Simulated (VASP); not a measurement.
# Ac (Fm-3m) in VASP: a series of runs

Runs on Ac. Level: r2SCAN. Tasks: single point.

All numbers are computed with VASP 6.6.1; they aren't measurements. Logs are shortened: lines on timing, memory, paths and dates and some standing lists are left out, and cuts for length are marked.

## 1. The cell of the first run

It takes space group Fm-3m (No. 225, cubic). Conventional cell: a = 5.311 Å, b = 5.311 Å, c = 5.311 Å, α = 90.00°, β = 90.00°, γ = 90.00°. Within 4.9 Å of Ac (site symmetry m-3m) lie 12 Ac at 3.76 Å.

## 2. Single point, r2SCAN

Contents of POSCAR:

```
Ac
1.0
    0.0000000000      2.6555000000      2.6555000000
    2.6555000000      0.0000000000      2.6555000000
    2.6555000000      2.6555000000      0.0000000000
Ac
1
Direct
    0.0000000000      0.0000000000      0.0000000000
```

Contents of INCAR.step1:

```
SYSTEM = Ac
PREC = Accurate ; ENCUT = 800
ISMEAR = -1 ; SIGMA = 0.1
LREAL = .False. ; LASPH = .True.
NELM = 200 ; NBANDS = 12
GGA = PE ; ALGO = Normal
EDIFF = 1E-5 ; LWAVE = .True.
LCHARG = .False. ; GGA_COMPAT = .False.
LMAXMIX = 6
```

Contents of INCAR.step2:

```
SYSTEM = Ac
PREC = Accurate ; ENCUT = 800
EDIFF = 1E-6 ; ISMEAR = -1
SIGMA = 0.1 ; LREAL = .False.
LASPH = .True. ; NELM = 200
ALGO = Normal ; ISIF = 2
LWAVE = .False. ; LCHARG = .False.
METAGGA = R2SCAN ; LMIXTAU = .True.
NBANDS = 12 ; ISTART = 1
GGA_COMPAT = .False. ; LMAXMIX = 6
```

Contents of KPOINTS:

```
Automatic mesh
0
Gamma
  3 3 3
  0 0 0
```

Potentials or basis: VASP PAW PBE potentials, release 64 (Ac).

Run with:

```console
$ cat potpaw_PBE.64/Ac/POTCAR > POTCAR
$ cp INCAR.step1 INCAR
$ mpirun -np 1 vasp_std > vasp.out
$ cp INCAR.step2 INCAR
$ mpirun -np 1 vasp_std > vasp.out
```

OUTCAR:

```text
SYSTEM = Ac
   PREC = Accurate
   ENCUT = 800
   EDIFF = 1E-6
   ISMEAR = -1
   LREAL = .False.
   LASPH = .True.
   NELM = 200
   ISIF = 2
   METAGGA = R2SCAN
   ISTART = 1

 ion  position               nearest neighbor table
   1  0.000  0.000  0.000-

  LATTYP: Found a face centered cubic cell.
 ALAT       =     5.3110000000

  Lattice vectors:

 A1 = (   0.0000000000,   2.6555000000,   2.6555000000)
 A2 = (   2.6555000000,   0.0000000000,   2.6555000000)
 A3 = (   2.6555000000,   2.6555000000,   0.0000000000)

Analysis of symmetry for initial positions (statically):
=====================================================================
 Subroutine PRICEL returns:
 Original cell was already a primitive cell.

 Routine SETGRP: Setting up the symmetry group for a
 face centered cubic supercell.

 Subroutine GETGRP returns: Found 48 space group operations
 (whereof 48 operations were pure point group operations)
 out of a pool of 48 trial point group operations.

The static configuration has the point symmetry O_h .

Analysis of symmetry for dynamics (positions and initial velocities):
=====================================================================
 Subroutine PRICEL returns:
 Original cell was already a primitive cell.

 Routine SETGRP: Setting up the symmetry group for a
 face centered cubic supercell.

 Subroutine GETGRP returns: Found 48 space group operations
 (whereof 48 operations were pure point group operations)
 out of a pool of 48 trial point group operations.

The dynamic configuration has the point symmetry O_h .

 Subroutine INISYM returns: Found 48 space group operations
 (whereof 48 operations are pure point group operations),
 and found     1 'primitive' translations

----------------------------------------------------------------------------------------

                                     Primitive cell

  volume of cell :      37.4515

  direct lattice vectors                    reciprocal lattice vectors
     0.000000000  2.655500000  2.655500000    -0.188288458  0.188288458  0.188288458
     2.655500000  0.000000000  2.655500000     0.188288458 -0.188288458  0.188288458
     2.655500000  2.655500000  0.000000000     0.188288458  0.188288458 -0.188288458

  length of vectors
     3.755444115  3.755444115  3.755444115     0.326125176  0.326125176  0.326125176

  position of ions in fractional coordinates (direct lattice)
     0.000000000  0.000000000  0.000000000

  ion indices of the primitive-cell ions
   primitive index   ion index
                 1           1

----------------------------------------------------------------------------------------

 KPOINTS: Automatic mesh

Automatic generation of k-mesh.
 Grid dimensions read from file:
 generate k-points for:    3    3    3

 Generating k-lattice:

  Cartesian coordinates                     Fractional coordinates (reciprocal lattice)
    -0.062762819  0.062762819  0.062762819     0.333333333  0.000000000  0.000000000
     0.062762819 -0.062762819  0.062762819     0.000000000  0.333333333  0.000000000
     0.062762819  0.062762819 -0.062762819     0.000000000  0.000000000  0.333333333

  Length of vectors
     0.108708392  0.108708392  0.108708392

  Shift w.r.t. Gamma in fractional coordinates (k-lattice)
     0.000000000  0.000000000  0.000000000

 Subroutine IBZKPT returns following result:
 ===========================================

 Found      4 irreducible k-points:

 Following reciprocal coordinates:
            Coordinates               Weight
  0.000000  0.000000  0.000000      1.000000
  0.333333  0.000000  0.000000      8.000000
  0.333333  0.333333  0.000000      6.000000
 -0.333333  0.333333  0.000000     12.000000
   k-points           NKPTS =      4   k-points in BZ     NKDIM =      4   number of bands    NBANDS=     12
   number of dos      NEDOS =    301   number of ions     NIONS =      1
   total plane-waves  NPLWV =  46656
   dimension x,y,z NGX =    36 NGY =   36 NGZ =   36
   dimension x,y,z NGXF=    72 NGYF=   72 NGZF=   72
   ions per type =               1
   NGX,Y,Z   is equivalent  to a cutoff of  15.94, 15.94, 15.94 a.u.
   NGXF,Y,Z  is equivalent  to a cutoff of  31.87, 31.87, 31.87 a.u.
 SYSTEM =  Ac
   PREC   = accura    normal or accurate (medium, high low for compatibility)
   ISTART =      1    job   : 0-new  1-cont  2-samecut
   ICHARG =      0    charge: 1-file 2-atom 10-const
   ISPIN  =      1    spin polarized calculation?
   LNONCOLLINEAR =      F non collinear calculations
   LSORBIT =      F    spin-orbit coupling
   LASPH  =      T    aspherical Exc in radial PAW
   ENCUT  =  800.0 eV  58.80 Ry    7.67 a.u.   8.66  8.66  8.66*2*pi/ulx,y,z
   NELM   =    200;   NELMIN=  2; NELMDL=  0     # of ELM steps
   EDIFF  = 0.1E-05   stopping-criterion for ELM
   LREAL  =      F    real-space projection
   EDIFFG = 0.1E-04   stopping-criterion for IOM
   NSW    =      0    number of steps for IOM
   IBRION =     -1    ionic relax: 0-MD 1-quasi-New 2-CG
   NFREE  =      0    steps in history (QN), initial steepest desc. (CG)
   ISIF   =      2    stress and relaxation
   ISYM   =      2    0-nonsym 1-usesym 2-fastsym
   POTIM  = 0.5000    time-step for ionic-motion
   TEBEG  =    0.0;   TEEND  =   0.0 temperature during run
   PSTRESS=    0.0 pullay stress
   NELECT =      11.0000    total number of electrons
   NUPDOWN=      -1.0000    fix difference up-down
   EMIN   =  10.00;   EMAX   =-10.00  energy-range for DOS
   EFERMI =   0.00;   METHOD = LEGACY
   ISMEAR =    -1;   SIGMA  =   0.10  broadening in eV -4-tet -1-fermi 0-gaus
   EFERMI_NEDOS =   21; number of points for ismear=-14 and -15
   IALGO  =     38    algorithm
   IMIX   =      4    mixing-type and parameters
     AMIX     =   0.40;   BMIX     =  1.00
     AMIX_MAG =   1.60;   BMIX_MAG =  1.00
  volume/ion in A,a.u.               =      37.45       252.74
  Fermi-wavevector in a.u.,A,eV,Ry     =   1.088218  2.056435 16.112283  1.184219
  Thomas-Fermi vector in A             =   2.224395
   LORBIT       =      0    0 simple, 1 ext, 2 COOP (PROOUT), +10 PAW based schemes
   METAGGA = R2SCAN    functional components
   LHFCALC =     F    Hartree Fock is set to
   AEXX    =    0.0000 exact exchange contribution
   IVDW    =     0    specifies the selected vdW correction
   LEPSILON=     F    determine dielectric tensor
   LRPA    =     F    only Hartree local field effects (RPA)
 non-spin polarized calculation
  energy-cutoff  :      800.00
  volume of cell :       37.45
 maximum number of plane-waves:      1948
 NGX is ok and might be reduce to    36
   NGX = 17   NGY = 17   NGZ = 17

 number of electron      11.0000000 magnetization

 Free energy of the ion-electron system (eV)
  ---------------------------------------------------
  ext. energy  EPLUGINS =         0.00000000
  ---------------------------------------------------
  free energy    TOTEN  =       -68.84528133 eV

  energy without entropy =      -68.78644902  energy(sigma->0) =      -68.81586517

 E-fermi :   8.2572     XC(G=0): -10.9187

 val. band max:        8.2061605982   @ k =  -0.3333   0.3333   0.0000
 cond. band min:       9.3271170835   @ k =   0.3333   0.0000   0.0000
 fundamental gap:      1.1209564853
 Fermi energy:         8.2572331671

 k-point     1 :       0.0000    0.0000    0.0000
  band No.  band energies     occupation
      1     -28.6583      2.00000
      2      -6.9794      2.00000
      3      -6.9794      2.00000
      4      -6.9794      2.00000
      5       3.3774      2.00000
      6       9.6706      0.00000
      7       9.6706      0.00000
      8       9.6706      0.00000
      9      10.3130      0.00000
     10      12.2554      0.00000
     11      12.2554      0.00000
     12      12.2554      0.00000

 k-point     2 :       0.3333    0.0000    0.0000
  band No.  band energies     occupation
      1     -28.4914      2.00000
      2      -8.7804      2.00000
      3      -7.1975      2.00000
      4      -7.1975      2.00000
      5       5.3848      2.00000
      6       9.3271      0.00005
      7       9.6096      0.00000
      8       9.6096      0.00000
      9      10.7789      0.00000
     10      11.9935      0.00000
     11      11.9935      0.00000
     12      14.1080      0.00000

 k-point     3 :       0.3333    0.3333    0.0000
  band No.  band energies     occupation
      1     -28.4365      2.00000
      2      -8.6732      2.00000
      3      -7.6046      2.00000
      4      -7.6046      2.00000
      5       5.7459      2.00000
      6       6.4354      2.00000
      7      10.0341      0.00000
      8      11.7809      0.00000
      9      11.7809      0.00000
     10      12.9792      0.00000
     11      13.7088      0.00000
     12      13.7089      0.00000

 k-point     4 :      -0.3333    0.3333    0.0000
  band No.  band energies     occupation
      1     -28.3784      2.00000
      2      -8.5746      2.00000
      3      -8.5418      2.00000
      4      -7.5098      2.00000
      5       6.3731      2.00000
      6       8.2062      1.24995
      7       9.4530      0.00001
      8      11.0496      0.00000
      9      11.3570      0.00000
     10      12.0041      0.00000
     11      13.8849      0.00000
     12      13.9956      0.00000

------------------------ aborting loop because EDIFF is reached ----------------------------------------

  FORCE on cell =-STRESS in cart. coord.  units (eV):
  Direction    XX          YY          ZZ          XY          YZ          ZX
  --------------------------------------------------------------------------------------
  -------------------------------------------------------------------------------------
  Total        0.5623410      0.5623410      0.5623410      0.0000000     -0.0000000      0.0000000
  in kB       24.0569954     24.0569954     24.0569954      0.0000000     -0.0000000      0.0000000
  external PRESSURE =      24.0569954 kB  Pullay stress =       0.0000000 kB

 VOLUME and BASIS-vectors are now :
 -----------------------------------------------------------------------------
  energy-cutoff  :      800.00
  volume of cell :       37.45
      direct lattice vectors                 reciprocal lattice vectors
     0.000000000  2.655500000  2.655500000    -0.188288458  0.188288458  0.188288458
     2.655500000  0.000000000  2.655500000     0.188288458 -0.188288458  0.188288458
     2.655500000  2.655500000  0.000000000     0.188288458  0.188288458 -0.188288458

 POSITION                                       TOTAL-FORCE (eV/Angst)
 -----------------------------------------------------------------------------------
      0.00000      0.00000      0.00000         0.000000      0.000000      0.000000
 -----------------------------------------------------------------------------------
    total drift:                               -0.000000      0.000000      0.000000

  FREE ENERGIE OF THE ION-ELECTRON SYSTEM (eV)
  ---------------------------------------------------
  free  energy   TOTEN  =       -68.8452813266 eV

  energy  without entropy=      -68.7864490226  energy(sigma->0) =      -68.81586517
```

Run time: 1.8 min. Hardware: 1 thread of Intel Xeon 8259CL, shared host; peak memory 0.24 GiB.

What came out:

| Item | Value |
| --- | --- |
| Free energy | -68.8453 eV |
| Pressure | 2.4 GPa |

Levels at points of the mesh, in eV from the Fermi level:
| k point | band 1 | band 2 | band 3 | band 4 | band 5 | band 6 | band 7 | band 8 | band 9 | band 10 |
| --- | --- | --- | --- | --- | --- | --- | --- | --- | --- | --- |
| (0.00, 0.00, 0.00) | -36.92 | -15.24 | -15.24 | -15.24 | -4.88 | 1.41 | 1.41 | 1.41 | 2.06 | 4.00 |

Caveat: the k points lie up to 0.68 Å⁻¹ apart; the PAW data sets were made with another functional, which shifts forces and pressure a little; spin-orbit coupling is left out, which moves the levels of the heavy elements.

## 3. Single point, r2SCAN

POSCAR is that of step 2.

Contents of INCAR.step1:

```
  PREC = Accurate
  ENCUT = 800
  ISMEAR = -1
  SIGMA = 0.1
  LREAL = F
  LASPH = T
  NELM = 200
  NBANDS = 12
  GGA = PE
  ALGO = Normal
  EDIFF = 1E-5
  LWAVE = T
  LCHARG = F
  GGA_COMPAT = F
  LMAXMIX = 6
```

Contents of INCAR.step2:

```
  PREC = Accurate
  ENCUT = 800
  EDIFF = 1E-6
  ISMEAR = -1
  SIGMA = 0.1
  LREAL = F
  LASPH = T
  NELM = 200
  ALGO = Normal
  ISIF = 2
  LWAVE = F
  LCHARG = F
  METAGGA = R2SCAN
  LMIXTAU = T
  NBANDS = 12
  ISTART = 1
  GGA_COMPAT = F
  LMAXMIX = 6
```

Contents of KPOINTS:

```
Automatic mesh
0
Gamma
  4 4 4
```

Potentials or basis: VASP PAW PBE potentials, release 64 (Ac).

Run with:

```console
$ cat potpaw_PBE.64/Ac/POTCAR > POTCAR
$ cp INCAR.step1 INCAR
$ mpirun -np 1 vasp_std > vasp.out
$ cp INCAR.step2 INCAR
$ mpirun -np 1 vasp_std > vasp.out
```

It took 1.7 min on 1 thread of Intel Xeon 8259CL, shared host; peak memory 0.24 GiB.

It converged, with:

* Free energy: -68.3611 eV
* Pressure: 7.1 GPa

Levels at points of the mesh, in eV from the Fermi level:
| k point | band 3 | band 4 | band 5 | band 6 | band 7 | band 8 |
| --- | --- | --- | --- | --- | --- | --- |
| (0.00, 0.00, 0.00) | -14.79 | -14.79 | -4.48 | 1.84 | 1.84 | 1.84 |
| (0.50, 0.00, 0.00) | -15.08 | -15.08 | -2.50 | 1.49 | 1.49 | 2.27 |
| (0.50, 0.50, 0.00) | -15.61 | -15.61 | -2.75 | -1.89 | 4.14 | 4.78 |

Caveat: the k points lie up to 0.51 Å⁻¹ apart; the PAW data sets were made with another functional, which shifts forces and pressure a little; spin-orbit coupling is left out, which moves the levels of the heavy elements.
